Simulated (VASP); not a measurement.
A run of VASP 6.6.1 is set up as follows.

Contents of INCAR:

```
SYSTEM = SrCd
ALGO = Normal ; EDIFF = 1E-6
ENCUT = 520 ; GGA = PE
ISIF = 2 ; ISMEAR = -1
LASPH = .True. ; LCHARG = .True.
LELF = .True. ; LREAL = .False.
LVHAR = .True. ; LWAVE = .False.
NBANDS = 18 ; NELM = 100
PREC = Accurate ; SIGMA = 0.1
```

KPOINTS

```
k-points
0
Gamma
  6 6 6
  0 0 0
```

File POSCAR:

```
SrCd
1.0
    4.0724489717      0.0000000000      0.0000000000
    0.0000000000      4.0724489717      0.0000000000
    0.0000000000      0.0000000000      4.0724489717
Sr Cd
1 1
Direct
    0.5000000000      0.5000000000      0.5000000000
    0.0000000000      0.0000000000      0.0000000000
```

Potentials or basis: VASP PAW PBE potentials, release 64 (Sr_sv, Cd).

Launch:

```console
$ cat potpaw_PBE.64/Sr_sv/POTCAR potpaw_PBE.64/Cd/POTCAR > POTCAR
$ mpirun -np 1 vasp_std > vasp.out
```

Q: Estimate the band gap on the k mesh.

A: None (metal or under the smearing width).

Q: Estimate the pressure.

A: 0.1 GPa.

Time and hardware: the PBE single point behind this (2 atoms in its input) needed 17 s on one MPI rank of Intel Xeon Platinum 8259CL (Skylake/Cascade Lake). The host was shared, so the time is rough.
